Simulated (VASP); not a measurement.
# TaBeB (P-6m2) in VASP: further runs

TaBeB is run at these levels: r2SCAN; tasks: single point, relaxation of the atoms.

Program: VASP 6.6.1. These are calculated values, not measurements. Logs are shortened: lines on timing, memory, paths and dates and some standing lists are left out, and cuts for length are marked.

**1. The cell of the first run**

The structure is hexagonal, space group P-6m2 (No. 187). Conventional cell: a = 3.250 Å, b = 3.250 Å, c = 3.246 Å, α = 90.00°, β = 90.00°, γ = 120.00°. Within 3.3 Å of Ta (site symmetry -6m2) lie 6 Be at 2.48 Å and 6 B at 2.48 Å and 8 Ta at 3.25 Å. Within 2.5 Å of Be (site symmetry -6m2) lie 3 B at 1.88 Å and 6 Ta at 2.48 Å. Within 2.5 Å of B (site symmetry -6m2) lie 3 Be at 1.88 Å and 6 Ta at 2.48 Å.

**2. Single point, r2SCAN**

Contents of POSCAR:

```
TaBeB
1.0
    3.2499043326      0.0000000000      0.0000000000
   -1.6249521663      2.8144997119      0.0000000000
    0.0000000000      0.0000000000      3.2461030000
Ta Be B
1 1 1
Direct
    0.3333333333      0.6666666667      0.0000000000
    0.6666666667      0.3333333333      0.5000000000
    0.0000000000      0.0000000000      0.5000000000
```

Contents of INCAR.step1:

```
SYSTEM = TaBeB
ALGO = Normal
EDIFF = 1E-5
ENCUT = 660
GGA = PE
GGA_COMPAT = .FALSE.
ISMEAR = 1
LASPH = .TRUE.
LCHARG = .FALSE.
LREAL = .FALSE.
LWAVE = .TRUE.
NBANDS = 15
NELM = 120
PREC = Accurate
SIGMA = 0.15
```

Contents of INCAR.step2:

```
SYSTEM = TaBeB
ALGO = Normal
EDIFF = 1E-6
ENCUT = 660
GGA_COMPAT = .FALSE.
ISIF = 2
ISMEAR = 1
ISTART = 1
LASPH = .TRUE.
LCHARG = .FALSE.
LMIXTAU = .TRUE.
LREAL = .FALSE.
LWAVE = .FALSE.
METAGGA = R2SCAN
NBANDS = 15
NELM = 120
PREC = Accurate
SIGMA = 0.15
```

Contents of KPOINTS:

```
k-points
0
G
  6 6 5
  0 0 0
```

Potentials or basis: VASP PAW PBE potentials, release 64 (Ta_pv, Be, B).

Command:

```bash
$ cat potpaw_PBE.64/Ta_pv/POTCAR potpaw_PBE.64/Be/POTCAR potpaw_PBE.64/B/POTCAR > POTCAR
$ cp INCAR.step1 INCAR
$ mpirun -np 1 vasp_std > vasp.out
$ cp INCAR.step2 INCAR
$ mpirun -np 1 vasp_std > vasp.out
```

OUTCAR:

```text
SYSTEM = TaBeB
   EDIFF = 1E-6
   ENCUT = 660
   ISIF = 2
   ISMEAR = 1
   ISTART = 1
   LASPH = .TRUE.
   LREAL = .FALSE.
   METAGGA = R2SCAN
   NELM = 120
   PREC = Accurate

 ion  position               nearest neighbor table
   1  0.333  0.667  0.000-   2 2.48   2 2.48   3 2.48   3 2.48   2 2.48   2 2.48   3 2.48   3 2.48
                             3 2.48   3 2.48   2 2.48   2 2.48
   2  0.667  0.333  0.500-   3 1.88   3 1.88   3 1.88   1 2.48   1 2.48   1 2.48   1 2.48   1 2.48
                             1 2.48
   3  0.000  0.000  0.500-   2 1.88   2 1.88   2 1.88   1 2.48   1 2.48   1 2.48   1 2.48   1 2.48
                             1 2.48

  LATTYP: Found a hexagonal cell.
 ALAT       =     3.2499043326
 C/A-ratio  =     0.9988303248

  Lattice vectors:

 A1 = (   3.2499043326,   0.0000000000,   0.0000000000)
 A2 = (  -1.6249521663,   2.8144997119,   0.0000000000)
 A3 = (   0.0000000000,   0.0000000000,   3.2461030000)

Analysis of symmetry for initial positions (statically):
=====================================================================
 Subroutine PRICEL returns:
 Original cell was already a primitive cell.

 Routine SETGRP: Setting up the symmetry group for a
 hexagonal supercell.

 Subroutine GETGRP returns: Found 12 space group operations
 (whereof 12 operations were pure point group operations)
 out of a pool of 24 trial point group operations.

The static configuration has the point symmetry D_3h.

Analysis of symmetry for dynamics (positions and initial velocities):
=====================================================================
 Subroutine PRICEL returns:
 Original cell was already a primitive cell.

 Routine SETGRP: Setting up the symmetry group for a
 hexagonal supercell.

 Subroutine GETGRP returns: Found 12 space group operations
 (whereof 12 operations were pure point group operations)
 out of a pool of 24 trial point group operations.

The dynamic configuration has the point symmetry D_3h.

 Subroutine INISYM returns: Found 12 space group operations
 (whereof 12 operations are pure point group operations),
 and found     1 'primitive' translations

----------------------------------------------------------------------------------------

                                     Primitive cell

  volume of cell :      29.6916

  direct lattice vectors                    reciprocal lattice vectors
[... 95 lines left out ...]
   PSTRESS=    0.0 pullay stress
   NELECT =      16.0000    total number of electrons
   NUPDOWN=      -1.0000    fix difference up-down
   EMIN   =  10.00;   EMAX   =-10.00  energy-range for DOS
   EFERMI =   0.00;   METHOD = LEGACY
   ISMEAR =     1;   SIGMA  =   0.15  broadening in eV -4-tet -1-fermi 0-gaus
   EFERMI_NEDOS =   21; number of points for ismear=-14 and -15
   IALGO  =     38    algorithm
   IMIX   =      4    mixing-type and parameters
     AMIX     =   0.40;   BMIX     =  1.00
     AMIX_MAG =   1.60;   BMIX_MAG =  1.00
  volume/ion in A,a.u.               =       9.90        66.79
  Fermi-wavevector in a.u.,A,eV,Ry     =   1.332202  2.517497 24.147111  1.774763
  Thomas-Fermi vector in A             =   2.461155
   LORBIT       =      0    0 simple, 1 ext, 2 COOP (PROOUT), +10 PAW based schemes
   METAGGA = R2SCAN    functional components
   LHFCALC =     F    Hartree Fock is set to
   AEXX    =    0.0000 exact exchange contribution
   IVDW    =     0    specifies the selected vdW correction
   LEPSILON=     F    determine dielectric tensor
   LRPA    =     F    only Hartree local field effects (RPA)
 non-spin polarized calculation
 Methfessel and Paxton  Order N= 1 SIGMA  =   0.15
  energy-cutoff  :      660.00
  volume of cell :       29.69
 maximum number of plane-waves:      1158
 NGX is ok and might be reduce to    28
   NGX = 13   NGY = 13   NGZ = 13

 number of electron      16.0000001 magnetization

 Free energy of the ion-electron system (eV)
  ---------------------------------------------------
  ext. energy  EPLUGINS =         0.00000000
  ---------------------------------------------------
  free energy    TOTEN  =       -62.41147610 eV

  energy without entropy =      -62.41175902  energy(sigma->0) =      -62.41157041

 E-fermi :   7.0050     XC(G=0): -13.5565

 val. band max:        6.8811092393   @ k =   0.0000   0.0000   0.4000
 cond. band min:       7.4128363457   @ k =   0.1667   0.1667   0.2000
 fundamental gap:      0.5317271064
 Fermi energy:         7.0049905131

 k-point     1 :       0.0000    0.0000    0.0000
  band No.  band energies     occupation
      1     -28.5615      2.00000
      2     -28.4030      2.00000
      3     -28.4030      2.00000
      4      -5.5153      2.00000
      5       4.0983      2.00000
      6       4.3403      2.00000
      7       4.3403      2.00000
      8       6.6522      2.00437
      9       9.9629     -0.00000
     10       9.9629     -0.00000
     11      12.3853      0.00000
     12      12.3853      0.00000
     13      13.3169      0.00000
     14      14.6341      0.00000
[... 347 lines left out ...]
      2     -28.6474      2.00000
      3     -28.6470      2.00000
      4      -1.5103      2.00000
      5       0.6075      2.00000
      6       2.7776      2.00000
      7       3.5308      2.00000
      8       4.4631      2.00000
      9      10.8735      0.00000
     10      12.8801      0.00000
     11      13.0084      0.00000
     12      13.5702      0.00000
     13      13.8312      0.00000
     14      16.0902      0.00000
     15      18.2438      0.00000

------------------------ aborting loop because EDIFF is reached ----------------------------------------

  FORCE on cell =-STRESS in cart. coord.  units (eV):
  Direction    XX          YY          ZZ          XY          YZ          ZX
  --------------------------------------------------------------------------------------
  -------------------------------------------------------------------------------------
  Total        0.1702440      0.1702440     -0.3690810      0.0000000      0.0000000     -0.0000000
  in kB        9.1864638      9.1864638    -19.9158172      0.0000000      0.0000000     -0.0000000
  external PRESSURE =      -0.5142965 kB  Pullay stress =       0.0000000 kB

 VOLUME and BASIS-vectors are now :
 -----------------------------------------------------------------------------
  energy-cutoff  :      660.00
  volume of cell :       29.69
      direct lattice vectors                 reciprocal lattice vectors
     3.249904333  0.000000000  0.000000000     0.307701365  0.177651466  0.000000000
    -1.624952166  2.814499712  0.000000000     0.000000000  0.355302932  0.000000000
     0.000000000  0.000000000  3.246103000     0.000000000  0.000000000  0.308061697

 POSITION                                       TOTAL-FORCE (eV/Angst)
 -----------------------------------------------------------------------------------
     -0.00000      1.87633      0.00000         0.000000     -0.000000      0.000000
      1.62495      0.93817      1.62305        -0.000000      0.000000      0.000000
      0.00000      0.00000      1.62305        -0.000000      0.000000      0.000000
 -----------------------------------------------------------------------------------
    total drift:                                0.000000     -0.000000     -0.000000

  FREE ENERGIE OF THE ION-ELECTRON SYSTEM (eV)
  ---------------------------------------------------
  free  energy   TOTEN  =       -62.4114760996 eV

  energy  without entropy=      -62.4117590232  energy(sigma->0) =      -62.41157041
```

OUTCAR.step1:

```text
SYSTEM = TaBeB
   EDIFF = 1E-5
   ENCUT = 660
   GGA = PE
   ISMEAR = 1
[... 602 lines left out ...]
     -0.00000      1.87633      0.00000         0.000000     -0.000000      0.000000
      1.62495      0.93817      1.62305        -0.000000      0.000000      0.000000
      0.00000      0.00000      1.62305        -0.000000      0.000000      0.000000
 -----------------------------------------------------------------------------------
    total drift:                                0.000000     -0.000000     -0.000000

  FREE ENERGIE OF THE ION-ELECTRON SYSTEM (eV)
  ---------------------------------------------------
  free  energy   TOTEN  =       -24.3147139626 eV

  energy  without entropy=      -24.3153837810  energy(sigma->0) =      -24.31493724
```

Wall time 59 s (1 thread of Intel Xeon (Emerald Rapids), shared host); peak memory 0.18 GiB.

What came out:

```yaml
Free_energy: -62.4115 eV
Pressure: -0.1 GPa
Band_gap_on_the_k_mesh: zero (bands 8 and 9 overlap by 0.90 eV)
```

Stress tensor (GPa, compression positive):
```
 0.92  0.00  0.00
 0.00  0.92  0.00
 0.00  0.00 -1.99
```

Caveat: the k points lie up to 0.39 Å⁻¹ apart, too coarse for converged energies and pressures of a metal; the PAW data sets were made with another functional, which shifts forces and pressure a little; spin-orbit coupling is left out, which moves the levels of the heavy elements.

**3. Relaxation of the atoms, r2SCAN**

Contents of POSCAR:

```
TaBeB
1.0
    3.2499040000      0.0000000000      0.0000000000
   -1.6249520000      2.8145000000      0.0000000000
    0.0000000000      0.0000000000      3.2461030000
Ta Be B
1 1 1
Direct
    0.3333333333      0.6666666667      0.0000000000
    0.6666666667      0.3333333333      0.5000000000
    0.0000000000      0.0000000000      0.5000000000
```

Contents of INCAR.step1:

```
PREC = Accurate ; ENCUT = 580
ISMEAR = 1 ; SIGMA = 0.15
LREAL = F ; LASPH = T
NELM = 120 ; GGA = PE
ALGO = Normal ; EDIFF = 1E-5
LWAVE = T ; LCHARG = F
GGA_COMPAT = F ; IBRION = 2
EDIFFG = -0.01 ; NELMIN = 4
NSW = 100
```

Contents of INCAR.step2:

```
PREC = Accurate ; ENCUT = 580
EDIFF = 1E-7 ; ISMEAR = 1
SIGMA = 0.15 ; LREAL = F
LASPH = T ; NELM = 120
ALGO = Normal ; ISIF = 2
LWAVE = F ; LCHARG = F
METAGGA = R2SCAN ; LMIXTAU = T
IBRION = 2 ; NSW = 80
EDIFFG = -0.01 ; ISTART = 1
GGA_COMPAT = F ; NELMIN = 4
```

Contents of KPOINTS:

```
Automatic mesh
0
Gamma
  6 6 5
```

Potentials or basis: VASP PAW PBE potentials, release 64 (Ta_pv, Be, B).

Command:

```bash
$ cat potpaw_PBE.64/Ta_pv/POTCAR potpaw_PBE.64/Be/POTCAR potpaw_PBE.64/B/POTCAR > POTCAR
$ cp INCAR.step1 INCAR
$ mpirun -np 1 vasp_std > vasp.out
$ cp INCAR.step2 INCAR
$ mpirun -np 1 vasp_std > vasp.out
```

OUTCAR:

```text
PREC = Accurate
   ENCUT = 580
   EDIFF = 1E-7
   ISMEAR = 1
   LREAL = F
   LASPH = T
   NELM = 120
   ISIF = 2
   METAGGA = R2SCAN
   IBRION = 2
   NSW = 80
   EDIFFG = -0.01
   ISTART = 1
   NELMIN = 4

 ion  position               nearest neighbor table
   1  0.333  0.667  0.000-   3 2.48   3 2.48   2 2.48   2 2.48   3 2.48   3 2.48   2 2.48   2 2.48
                             2 2.48   2 2.48   3 2.48   3 2.48
   2  0.667  0.333  0.500-   3 1.88   3 1.88   3 1.88   1 2.48   1 2.48   1 2.48   1 2.48   1 2.48
                             1 2.48
   3  0.000  0.000  0.500-   2 1.88   2 1.88   2 1.88   1 2.48   1 2.48   1 2.48   1 2.48   1 2.48
                             1 2.48

  LATTYP: Found a hexagonal cell.
 ALAT       =     3.2499040000
 C/A-ratio  =     0.9988304270

  Lattice vectors:

 A1 = (   3.2499040000,   0.0000000000,   0.0000000000)
 A2 = (  -1.6249520000,   2.8145000000,   0.0000000000)
 A3 = (   0.0000000000,   0.0000000000,   3.2461030000)

Analysis of symmetry for initial positions (statically):
=====================================================================
 Subroutine PRICEL returns:
 Original cell was already a primitive cell.

 Routine SETGRP: Setting up the symmetry group for a
 hexagonal supercell.

 Subroutine GETGRP returns: Found 12 space group operations
 (whereof 12 operations were pure point group operations)
 out of a pool of 24 trial point group operations.

The static configuration has the point symmetry D_3h.

Analysis of symmetry for dynamics (positions and initial velocities):
=====================================================================
 Subroutine PRICEL returns:
 Original cell was already a primitive cell.

 Routine SETGRP: Setting up the symmetry group for a
 hexagonal supercell.

 Subroutine GETGRP returns: Found 12 space group operations
 (whereof 12 operations were pure point group operations)
 out of a pool of 24 trial point group operations.

The dynamic configuration has the point symmetry D_3h.

 Subroutine INISYM returns: Found 12 space group operations
[... 128 lines left out ...]
 Methfessel and Paxton  Order N= 1 SIGMA  =   0.15
  energy-cutoff  :      580.00
  volume of cell :       29.69
 maximum number of plane-waves:       951
 NGX is ok and might be reduce to    28
   NGX = 13   NGY = 13   NGZ = 13

 number of electron      16.0000001 magnetization

 Free energy of the ion-electron system (eV)
  ---------------------------------------------------
  ext. energy  EPLUGINS =         0.00000000
  ---------------------------------------------------
  free energy    TOTEN  =       -62.40990955 eV

  energy without entropy =      -62.41019273  energy(sigma->0) =      -62.41000395

 E-fermi :   7.0050     XC(G=0): -13.5565

 val. band max:        6.8811314349   @ k =   0.0000   0.0000   0.4000
 cond. band min:       7.4129722964   @ k =   0.1667   0.1667   0.2000
 fundamental gap:      0.5318408615
 Fermi energy:         7.0049843117

 k-point     1 :       0.0000    0.0000    0.0000
  band No.  band energies     occupation
      1     -28.5612      2.00000
      2     -28.4026      2.00000
      3     -28.4026      2.00000
      4      -5.5151      2.00000
      5       4.0986      2.00000
      6       4.3405      2.00000
      7       4.3405      2.00000
      8       6.6526      2.00442
      9       9.9627     -0.00000
     10       9.9627     -0.00000
     11      12.3857      0.00000
     12      12.3857      0.00000
[... 286 lines left out ...]
 k-point    21 :       0.3333    0.3333    0.4000
  band No.  band energies     occupation
      1     -28.7519      2.00000
      2     -28.6470      2.00000
      3     -28.6467      2.00000
      4      -1.5103      2.00000
      5       0.6077      2.00000
      6       2.7780      2.00000
      7       3.5310      2.00000
      8       4.4635      2.00000
      9      10.8736      0.00000
     10      12.8800      0.00000
     11      13.0083      0.00000
     12      13.5704      0.00000

------------------------ aborting loop because EDIFF is reached ----------------------------------------

  FORCE on cell =-STRESS in cart. coord.  units (eV):
  Direction    XX          YY          ZZ          XY          YZ          ZX
  --------------------------------------------------------------------------------------
  -------------------------------------------------------------------------------------
  Total        0.1687137      0.1687138     -0.3708076      0.0000000      0.0000000      0.0000000
  in kB        9.1038880      9.1038917    -20.0089867      0.0000000      0.0000000      0.0000000
  external PRESSURE =      -0.6004023 kB  Pullay stress =       0.0000000 kB

 VOLUME and BASIS-vectors are now :
 -----------------------------------------------------------------------------
  energy-cutoff  :      580.00
  volume of cell :       29.69
      direct lattice vectors                 reciprocal lattice vectors
     3.249904000  0.000000000  0.000000000     0.307701397  0.177651448  0.000000000
    -1.624952000  2.814500000  0.000000000     0.000000000  0.355302896  0.000000000
     0.000000000  0.000000000  3.246103000     0.000000000  0.000000000  0.308061697

 POSITION                                       TOTAL-FORCE (eV/Angst)
 -----------------------------------------------------------------------------------
     -0.00000      1.87633      0.00000         0.000000     -0.000000      0.000000
      1.62495      0.93817      1.62305         0.000000      0.000000      0.000000
      0.00000      0.00000      1.62305        -0.000000      0.000000      0.000000
 -----------------------------------------------------------------------------------
    total drift:                                0.000000      0.000000     -0.000000

  FREE ENERGIE OF THE ION-ELECTRON SYSTEM (eV)
  ---------------------------------------------------
  free  energy   TOTEN  =       -62.4099095527 eV

  energy  without entropy=      -62.4101927347  energy(sigma->0) =      -62.41000395

 reached required accuracy - stopping structural energy minimisation
```

OSZICAR.step1:

```text
N       E                     dE             d eps       ncg     rms          rms(c)
DAV:   1     0.788802355392E+02    0.78880E+02   -0.91901E+03   504   0.142E+03
DAV:   2    -0.250694231896E+02   -0.10395E+03   -0.10006E+03   548   0.328E+02
DAV:   3    -0.278171270264E+02   -0.27477E+01   -0.26676E+01   700   0.503E+01
DAV:   4    -0.278572683829E+02   -0.40141E-01   -0.40089E-01   604   0.547E+00
DAV:   5    -0.278577977739E+02   -0.52939E-03   -0.52921E-03   660   0.580E-01    0.207E+01
DAV:   6    -0.244072531402E+02    0.34505E+01   -0.89012E+00   580   0.256E+01    0.736E+00
DAV:   7    -0.243311291763E+02    0.76124E-01   -0.56680E-01   668   0.681E+00    0.303E+00
DAV:   8    -0.243151631171E+02    0.15966E-01   -0.46980E-02   584   0.164E+00    0.484E-01
DAV:   9    -0.243141246553E+02    0.10385E-02   -0.60077E-03   588   0.619E-01    0.103E-01
DAV:  10    -0.243139282633E+02    0.19639E-03   -0.88459E-04   596   0.306E-01    0.327E-02
DAV:  11    -0.243139324413E+02   -0.41780E-05   -0.32396E-05   572   0.646E-02
   1 F= -.24313932E+02 E0= -.24314156E+02  d E =-.243139E+02
```

Run time: 58 s. Hardware: 1 thread of Intel Xeon (Emerald Rapids), shared host; peak memory 0.17 GiB.

Results:

| Quantity | Value |
| --- | --- |
| Free energy | -62.4099 eV |
| Pressure after relaxing | -0.1 GPa |
| Band gap on the k mesh | zero (bands 8 and 9 overlap by 0.90 eV) |

Final structure:
```xyz
3
Lattice="3.2499 0.0000 0.0000 -1.6250 2.8145 0.0000 0.0000 0.0000 3.2461" Properties=species:S:1:pos:R:3 pbc="T T T"
Ta    0.0000    1.8763    0.0000
Be    1.6250    0.9382    1.6231
B     0.0000    0.0000    1.6231
```

Caveat: the k points lie up to 0.39 Å⁻¹ apart, too coarse for converged energies and pressures of a metal; the PAW data sets were made with another functional, which shifts forces and pressure a little; spin-orbit coupling is left out, which moves the levels of the heavy elements.

The gap in the log of VASP goes by the Fermi energy; the results here count the filled bands.